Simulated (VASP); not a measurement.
# ZrTaC2 (R-3m) in VASP: a series of runs

Runs on ZrTaC2. Level: PBEsol. Tasks: single point.

Program: VASP 6.6.1. These are calculated values, not measurements. Logs are shortened: lines on timing, memory, paths and dates and some standing lists are left out, and cuts for length are marked.

### 1 The cell of the first run

The structure is trigonal, space group R-3m (No. 166). The conventional cell has a = 3.254 Å, b = 3.254 Å, c = 16.025 Å, α = 90.00°, β = 90.00°, γ = 120.00°. Zr (site symmetry -3m) has 6 C at 2.35 Å within 3.1 Å. Ta (site symmetry -3m) has 6 C at 2.26 Å within 3.0 Å. Within 3.0 Å of C (site symmetry 3m) lie 3 Ta at 2.26 Å and 3 Zr at 2.35 Å.

### 2 Single point, PBEsol

Input file INCAR:

```
ALGO = Normal ; EDIFF = 1E-6
ENCUT = 520 ; GGA = PS
ISIF = 2 ; ISMEAR = 1
LASPH = True ; LCHARG = False
LREAL = False ; LWAVE = False
NBANDS = 24 ; NELM = 100
PREC = Accurate ; SIGMA = 0.1
```

Input file KPOINTS:

```
k-points
0
Gamma
  8 8 8
```

Input file POSCAR:

```
ZrTaC2
1.0
    1.6269800057      0.9393373499      5.3416151222
   -1.6269800057      0.9393373499      5.3416151222
    0.0000000000     -1.8786746897      5.3416151222
Zr Ta C
1 1 2
Direct
    0.0000000000      0.0000000000      0.0000000000
    0.5000000000      0.5000000000      0.5000000000
    0.7547232300      0.7547232300      0.7547232300
    0.2452767700      0.2452767700      0.2452767700
```

Potentials or basis: VASP PAW PBE potentials, release 64 (Zr_sv, Ta_pv, C).

On the command line:

```sh
> cat potpaw_PBE.64/Zr_sv/POTCAR potpaw_PBE.64/Ta_pv/POTCAR potpaw_PBE.64/C/POTCAR > POTCAR
> mpirun -np 1 vasp_std > vasp.out
```

OUTCAR:

```text
EDIFF = 1E-6
   ENCUT = 520
   GGA = PS
   ISIF = 2
   ISMEAR = 1
   LASPH = True
   LREAL = False
   NELM = 100
   PREC = Accurate

 ion  position               nearest neighbor table
   1  0.000  0.000  0.000-   3 2.35   3 2.35   4 2.35   4 2.35   3 2.35   4 2.35   2 3.27   2 3.27
                             2 3.27   2 3.27   2 3.27   2 3.27
   2  0.500  0.500  0.500-   4 2.26   4 2.26   3 2.26   3 2.26   4 2.26   3 2.26   1 3.27   1 3.27
                             1 3.27   1 3.27   1 3.27   1 3.27
   3  0.755  0.755  0.755-   2 2.26   2 2.26   2 2.26   1 2.35   1 2.35   1 2.35
   4  0.245  0.245  0.245-   2 2.26   2 2.26   2 2.26   1 2.35   1 2.35   1 2.35

  LATTYP: Found a trigonal (rhomboedric) cell.
 ALAT       =     5.6623555796
 COS(alpha) =     0.8348798204

  Lattice vectors:

 A1 = (   1.6269800057,   0.9393373499,   5.3416151222)
 A2 = (  -1.6269800057,   0.9393373499,   5.3416151222)
 A3 = (   0.0000000000,  -1.8786746897,   5.3416151222)

Analysis of symmetry for initial positions (statically):
=====================================================================
 Subroutine PRICEL returns:
 Original cell was already a primitive cell.

 Routine SETGRP: Setting up the symmetry group for a
 trigonal (rhombohedral) supercell.

 Subroutine GETGRP returns: Found 12 space group operations
 (whereof 12 operations were pure point group operations)
 out of a pool of 12 trial point group operations.

The static configuration has the point symmetry D_3d.

Analysis of symmetry for dynamics (positions and initial velocities):
=====================================================================
 Subroutine PRICEL returns:
 Original cell was already a primitive cell.

 Routine SETGRP: Setting up the symmetry group for a
 trigonal (rhombohedral) supercell.

 Subroutine GETGRP returns: Found 12 space group operations
 (whereof 12 operations were pure point group operations)
 out of a pool of 12 trial point group operations.

The dynamic configuration has the point symmetry D_3d.

 Subroutine INISYM returns: Found 12 space group operations
 (whereof 12 operations are pure point group operations),
 and found     1 'primitive' translations

----------------------------------------------------------------------------------------

                                     Primitive cell

  volume of cell :      48.9810

  direct lattice vectors                    reciprocal lattice vectors
     1.626980006  0.939337350  5.341615122     0.307317852  0.177430044  0.062403098
    -1.626980006  0.939337350  5.341615122    -0.307317852  0.177430044  0.062403098
     0.000000000 -1.878674690  5.341615122     0.000000000 -0.354860088  0.062403098

  length of vectors
     5.662355580  5.662355580  5.662355579     0.360305189  0.360305189  0.360305188

  position of ions in fractional coordinates (direct lattice)
     0.000000000  0.000000000  0.000000000
     0.500000000  0.500000000  0.500000000
     0.754723230  0.754723230  0.754723230
     0.245276770  0.245276770  0.245276770

  ion indices of the primitive-cell ions
   primitive index   ion index
                 1           1
                 2           2
                 3           3
                 4           4

----------------------------------------------------------------------------------------

 KPOINTS: k-points

Automatic generation of k-mesh.
 Grid dimensions read from file:
 generate k-points for:    8    8    8

 Generating k-lattice:

  Cartesian coordinates                     Fractional coordinates (reciprocal lattice)
     0.038414731  0.022178755  0.007800387     0.125000000  0.000000000  0.000000000
    -0.038414731  0.022178755  0.007800387     0.000000000  0.125000000  0.000000000
     0.000000000 -0.044357511  0.007800387     0.000000000  0.000000000  0.125000000

  Length of vectors
     0.045038149  0.045038149  0.045038149

  Shift w.r.t. Gamma in fractional coordinates (k-lattice)
     0.000000000  0.000000000  0.000000000

 Subroutine IBZKPT returns following result:
 ===========================================

 Found     65 irreducible k-points:

 Following reciprocal coordinates:
            Coordinates               Weight
  0.000000  0.000000  0.000000      1.000000
  0.125000  0.000000  0.000000      6.000000
  0.250000  0.000000  0.000000      6.000000
  0.375000 -0.000000  0.000000      6.000000
  0.500000  0.000000  0.000000      3.000000
  0.125000  0.125000  0.000000      6.000000
[... 16 lines left out ...]
  0.250000  0.125000  0.125000      6.000000
  0.375000  0.125000  0.125000      6.000000
 [... further k-points ...]
   k-points           NKPTS =     65   k-points in BZ     NKDIM =     65   number of bands    NBANDS=     24
   number of dos      NEDOS =    301   number of ions     NIONS =      4
   total plane-waves  NPLWV =  74088
   dimension x,y,z NGX =    42 NGY =   42 NGZ =   42
   dimension x,y,z NGXF=    84 NGYF=   84 NGZF=   84
   ions per type =               1   1   2
   NGX,Y,Z   is equivalent  to a cutoff of  12.33, 12.33, 12.33 a.u.
   NGXF,Y,Z  is equivalent  to a cutoff of  24.66, 24.66, 24.66 a.u.
 SYSTEM =  unknown system
   PREC   = accura    normal or accurate (medium, high low for compatibility)
   ISTART =      0    job   : 0-new  1-cont  2-samecut
   ICHARG =      2    charge: 1-file 2-atom 10-const
   ISPIN  =      1    spin polarized calculation?
   LNONCOLLINEAR =      F non collinear calculations
   LSORBIT =      F    spin-orbit coupling
   LASPH  =      T    aspherical Exc in radial PAW
   ENCUT  =  520.0 eV  38.22 Ry    6.18 a.u.  10.53 10.53 10.53*2*pi/ulx,y,z
   NELM   =    100;   NELMIN=  2; NELMDL= -5     # of ELM steps
   EDIFF  = 0.1E-05   stopping-criterion for ELM
   LREAL  =      F    real-space projection
   EDIFFG = 0.1E-04   stopping-criterion for IOM
   NSW    =      0    number of steps for IOM
   IBRION =     -1    ionic relax: 0-MD 1-quasi-New 2-CG
   NFREE  =      0    steps in history (QN), initial steepest desc. (CG)
   ISIF   =      2    stress and relaxation
   ISYM   =      2    0-nonsym 1-usesym 2-fastsym
   POTIM  = 0.5000    time-step for ionic-motion
   TEBEG  =    0.0;   TEEND  =   0.0 temperature during run
   PSTRESS=    0.0 pullay stress
   NELECT =      31.0000    total number of electrons
   NUPDOWN=      -1.0000    fix difference up-down
   EMIN   =  10.00;   EMAX   =-10.00  energy-range for DOS
   EFERMI =   0.00;   METHOD = LEGACY
   ISMEAR =     1;   SIGMA  =   0.10  broadening in eV -4-tet -1-fermi 0-gaus
   EFERMI_NEDOS =   21; number of points for ismear=-14 and -15
   IALGO  =     38    algorithm
   IMIX   =      4    mixing-type and parameters
     AMIX     =   0.40;   BMIX     =  1.00
     AMIX_MAG =   1.60;   BMIX_MAG =  1.00
  volume/ion in A,a.u.               =      12.25        82.64
  Fermi-wavevector in a.u.,A,eV,Ry     =   1.405571  2.656144 26.880083  1.975630
  Thomas-Fermi vector in A             =   2.528019
   LORBIT       =      0    0 simple, 1 ext, 2 COOP (PROOUT), +10 PAW based schemes
   GGA     = PS    functional components
   LHFCALC =     F    Hartree Fock is set to
   AEXX    =    0.0000 exact exchange contribution
   IVDW    =     0    specifies the selected vdW correction
   LEPSILON=     F    determine dielectric tensor
   LRPA    =     F    only Hartree local field effects (RPA)
 non-spin polarized calculation
 Methfessel and Paxton  Order N= 1 SIGMA  =   0.10
  energy-cutoff  :      520.00
  volume of cell :       48.98
 maximum number of plane-waves:      1338
   NGX = 21   NGY = 21   NGZ = 21

 number of electron      31.0000000 magnetization

 Free energy of the ion-electron system (eV)
  ---------------------------------------------------
  ext. energy  EPLUGINS =         0.00000000
  ---------------------------------------------------
  free energy    TOTEN  =       -44.23372149 eV

  energy without entropy =      -44.23311592  energy(sigma->0) =      -44.23351964

 E-fermi :   8.9577     XC(G=0): -12.6816

 val. band max:        8.9502613641   @ k =   0.2500   0.1250   0.0000
 cond. band min:       9.0060560999   @ k =   0.5000   0.5000   0.3750
 fundamental gap:      0.0557947358
 Fermi energy:         8.9577231569

 k-point     1 :       0.0000    0.0000    0.0000
  band No.  band energies     occupation
      1     -39.7272      2.00000
      2     -26.1655      2.00000
      3     -25.9764      2.00000
      4     -25.9764      2.00000
      5     -17.9845      2.00000
      6     -17.4965      2.00000
[... 16 lines left out ...]
     23      13.0318      0.00000
     24      14.6220      0.00000

 k-point     2 :       0.1250    0.0000    0.0000
  band No.  band energies     occupation
      1     -39.7145      2.00000
      2     -26.1545      2.00000
      3     -26.0349      2.00000
      4     -25.9898      2.00000
      5     -17.9647      2.00000
      6     -17.6171      2.00000
[... 16 lines left out ...]
     23      12.7801      0.00000
     24      15.8279      0.00000

 k-point     3 :       0.2500    0.0000    0.0000
  band No.  band energies     occupation
      1     -39.6835      2.00000
      2     -26.1739      2.00000
      3     -26.1274      2.00000
      4     -26.0220      2.00000
      5     -17.9191      2.00000
      6     -17.8947      2.00000
[... 16 lines left out ...]
     23      14.7694      0.00000
     24      15.3797      0.00000

 k-point     4 :       0.3750   -0.0000    0.0000
  band No.  band energies     occupation
      1     -39.6524      2.00000
      2     -26.3089      2.00000
      3     -26.1005      2.00000
      4     -26.0540      2.00000
      5     -18.1659      2.00000
      6     -17.8654      2.00000
[... 16 lines left out ...]
     23      15.3268      0.00000
     24      16.0892      0.00000

 k-point     5 :       0.5000    0.0000    0.0000
  band No.  band energies     occupation
      1     -39.6394      2.00000
      2     -26.3638      2.00000
      3     -26.0893      2.00000
      4     -26.0671      2.00000
      5     -18.2732      2.00000
      6     -17.8445      2.00000
[... 451 lines left out ...]
 k-point    22 :       0.1250    0.1250    0.1250
  band No.  band energies     occupation
      1     -39.7273      2.00000
      2     -26.1641      2.00000
      3     -25.9764      2.00000
      4     -25.9764      2.00000
      5     -17.9903      2.00000
      6     -17.4966      2.00000
[... 16 lines left out ...]
     23      12.5117      0.00000
     24      15.2193      0.00000

 k-point    23 :       0.2500    0.1250    0.1250
  band No.  band energies     occupation
      1     -39.7146      2.00000
      2     -26.1525      2.00000
      3     -26.0350      2.00000
      4     -25.9898      2.00000
      5     -17.9724      2.00000
      6     -17.6168      2.00000
[... 16 lines left out ...]
     23      13.1844      0.00000
     24      15.9518      0.00000

 k-point    24 :       0.3750    0.1250    0.1250
  band No.  band energies     occupation
      1     -39.6836      2.00000
      2     -26.1743      2.00000
      3     -26.1256      2.00000
      4     -26.0220      2.00000
      5     -17.9227      2.00000
      6     -17.8958      2.00000
[... 16 lines left out ...]
     23      14.5133      0.00000
     24      14.6242      0.00000

 [... further k-points ...]
[... 5 lines left out ...]
  --------------------------------------------------------------------------------------
  -------------------------------------------------------------------------------------
  Total       -3.3212385     -3.3212385     -3.1600840      0.0000000     -0.0000000      0.0000000
  in kB     -108.6383082   -108.6383087   -103.3669155      0.0000000     -0.0000001      0.0000000
  external PRESSURE =    -106.8811775 kB  Pullay stress =       0.0000000 kB

 VOLUME and BASIS-vectors are now :
 -----------------------------------------------------------------------------
  energy-cutoff  :      520.00
  volume of cell :       48.98
      direct lattice vectors                 reciprocal lattice vectors
     1.626980006  0.939337350  5.341615122     0.307317852  0.177430044  0.062403098
    -1.626980006  0.939337350  5.341615122    -0.307317852  0.177430044  0.062403098
     0.000000000 -1.878674690  5.341615122     0.000000000 -0.354860088  0.062403098

 POSITION                                       TOTAL-FORCE (eV/Angst)
 -----------------------------------------------------------------------------------
      0.00000      0.00000      0.00000        -0.000000      0.000000      0.000000
      0.00000      0.00000      8.01242         0.000000      0.000000      0.000000
      0.00000      0.00000     12.09432        -0.000000     -0.000000     -0.004331
      0.00000      0.00000      3.93052        -0.000000      0.000000      0.004331
 -----------------------------------------------------------------------------------
    total drift:                                0.000000      0.000000     -0.000000

  FREE ENERGIE OF THE ION-ELECTRON SYSTEM (eV)
  ---------------------------------------------------
  free  energy   TOTEN  =       -44.2337214945 eV

  energy  without entropy=      -44.2331159245  energy(sigma->0) =      -44.23351964
```

Wall time 2.6 min (1 thread of Intel Xeon Platinum 8488C (Sapphire Rapids), shared host); peak memory 0.31 GiB.

What came out:

```yaml
Free_energy: -44.2337 eV
Pressure: -10.7 GPa
Largest_force: 0.004 eV/Å
```

Forces on the atoms (eV/Å):
```
Zr   0.000  0.000  0.000
Ta   0.000  0.000  0.000
C    0.000  0.000 -0.004
C    0.000  0.000  0.004
```

Caveat: the PAW data sets were made with another functional, which shifts forces and pressure a little; spin-orbit coupling is left out, which moves the levels of the heavy elements.

### 3 Single point, PBEsol

This run uses another cell than the first one, of 12.49 Å³/atom, 1.020 times its volume.

Input file INCAR:

```
PREC = Accurate
ENCUT = 520
EDIFF = 1E-6
ISMEAR = 1
SIGMA = 0.1
LREAL = F
LASPH = T
NELM = 60
ALGO = Normal
ISIF = 2
LWAVE = F
LCHARG = F
GGA = PS
NBANDS = 24
```

Input file KPOINTS:

```
Automatic mesh
0
Gamma
  8 8 8
```

Input file POSCAR:

```
ZrTaC2
1.0
    1.6375451070      0.9454371140      5.3763019066
   -1.6375451070      0.9454371140      5.3763019066
    0.0000000000     -1.8908742179      5.3763019066
Zr Ta C
1 1 2
Direct
    0.0000000000      0.0000000000      0.0000000000
    0.5000000000      0.5000000000      0.5000000000
    0.7547232300      0.7547232300      0.7547232300
    0.2452767700      0.2452767700      0.2452767700
```

Potentials or basis: VASP PAW PBE potentials, release 64 (Zr_sv, Ta_pv, C).

On the command line:

```sh
> cat potpaw_PBE.64/Zr_sv/POTCAR potpaw_PBE.64/Ta_pv/POTCAR potpaw_PBE.64/C/POTCAR > POTCAR
> mpirun -np 1 vasp_std > vasp.out
```

OUTCAR:

```text
PREC = Accurate
   ENCUT = 520
   EDIFF = 1E-6
   ISMEAR = 1
   LREAL = F
   LASPH = T
   NELM = 60
   ISIF = 2
   GGA = PS

 ion  position               nearest neighbor table
   1  0.000  0.000  0.000-   3 2.36   3 2.36   4 2.36   4 2.36   3 2.36   4 2.36   2 3.29   2 3.29
                             2 3.29   2 3.29   2 3.29   2 3.29
   2  0.500  0.500  0.500-   4 2.28   4 2.28   3 2.28   3 2.28   4 2.28   3 2.28   1 3.29   1 3.29
                             1 3.29   1 3.29   1 3.29   1 3.29
   3  0.755  0.755  0.755-   2 2.28   2 2.28   2 2.28   1 2.36   1 2.36   1 2.36
   4  0.245  0.245  0.245-   2 2.28   2 2.28   2 2.28   1 2.36   1 2.36   1 2.36

  LATTYP: Found a trigonal (rhomboedric) cell.
 ALAT       =     5.6991251526
 COS(alpha) =     0.8348798204

  Lattice vectors:

 A1 = (   1.6375451070,   0.9454371140,   5.3763019066)
 A2 = (  -1.6375451070,   0.9454371140,   5.3763019066)
 A3 = (   0.0000000000,  -1.8908742179,   5.3763019066)

Analysis of symmetry for initial positions (statically):
=====================================================================
 Subroutine PRICEL returns:
 Original cell was already a primitive cell.

[... 169 lines left out ...]
  free energy    TOTEN  =       -44.15617255 eV

  energy without entropy =      -44.15550638  energy(sigma->0) =      -44.15595050

 E-fermi :   8.7498     XC(G=0): -12.5840

 val. band max:        8.7461554869   @ k =   0.2500   0.1250   0.0000
 cond. band min:       8.7988152554   @ k =   0.5000   0.5000   0.3750
 fundamental gap:      0.0526597685
 Fermi energy:         8.7497680796

 k-point     1 :       0.0000    0.0000    0.0000
  band No.  band energies     occupation
      1     -40.0042      2.00000
      2     -26.4181      2.00000
      3     -26.2466      2.00000
      4     -26.2466      2.00000
      5     -18.2387      2.00000
      6     -17.7829      2.00000
[... 637 lines left out ...]
     23      14.1421      0.00000
     24      14.2466      0.00000

 [... further k-points ...]
[... 5 lines left out ...]
  --------------------------------------------------------------------------------------
  -------------------------------------------------------------------------------------
  Total       -4.7962381     -4.7962381     -4.6526981     -0.0000000     -0.0000000      0.0000000
  in kB     -153.8687767   -153.8687775   -149.2638503     -0.0000000     -0.0000001      0.0000000
  external PRESSURE =    -152.3338015 kB  Pullay stress =       0.0000000 kB

 VOLUME and BASIS-vectors are now :
 -----------------------------------------------------------------------------
  energy-cutoff  :      520.00
  volume of cell :       49.94
      direct lattice vectors                 reciprocal lattice vectors
     1.637545107  0.945437114  5.376301907     0.305335101  0.176285302  0.062000486
    -1.637545107  0.945437114  5.376301907    -0.305335101  0.176285302  0.062000486
     0.000000000 -1.890874218  5.376301907     0.000000000 -0.352570604  0.062000487

 POSITION                                       TOTAL-FORCE (eV/Angst)
 -----------------------------------------------------------------------------------
      0.00000      0.00000      0.00000         0.000000     -0.000000     -0.000000
      0.00000      0.00000      8.06445        -0.000000     -0.000000     -0.000000
      0.00000      0.00000     12.17286         0.000000      0.000000      0.030214
      0.00000      0.00000      3.95605         0.000000     -0.000000     -0.030214
 -----------------------------------------------------------------------------------
    total drift:                                0.000000      0.000000     -0.000000

  FREE ENERGIE OF THE ION-ELECTRON SYSTEM (eV)
  ---------------------------------------------------
  free  energy   TOTEN  =       -44.1561725534 eV

  energy  without entropy=      -44.1555063819  energy(sigma->0) =      -44.15595050
```

It took 2.9 min on 1 thread of Intel Xeon Platinum 8488C (Sapphire Rapids), shared host; peak memory 0.3 GiB.

Results:

| Quantity | Value |
| --- | --- |
| Free energy | -44.1562 eV |
| Pressure | -15.2 GPa |
| Largest force | 0.030 eV/Å |

Forces on the atoms (eV/Å):
```
Zr   0.000  0.000  0.000
Ta   0.000  0.000  0.000
C    0.000  0.000  0.030
C    0.000  0.000 -0.030
```

Stress tensor (GPa, compression positive):
```
-15.39   0.00   0.00
  0.00 -15.39   0.00
  0.00   0.00 -14.93
```

Levels at points of the mesh, in eV from the Fermi level:
```
           k point  band 12  band 13  band 14  band 15  band 16  band 17  band 18  band 19  band 20  band 21
(0.00, 0.00, 0.00)    -4.29    -0.34    -0.34    -0.34     0.09     0.11     0.11     1.49     1.49     3.30
(0.50, 0.00, 0.00)    -3.79    -3.65    -3.28    -2.71     0.19     0.52     3.00     3.40     4.40     4.85
(0.50, 0.50, 0.00)    -4.22    -3.50    -3.11    -1.04    -1.00     2.73     3.06     3.40     3.66     4.67
(0.50, 0.50, 0.50)    -3.56    -3.56    -2.37    -2.37     0.69     0.69     1.54     1.68     1.78     1.78
```

Caveat: the PAW data sets were made with another functional, which shifts forces and pressure a little; spin-orbit coupling is left out, which moves the levels of the heavy elements.

[end of part 1 of 2]
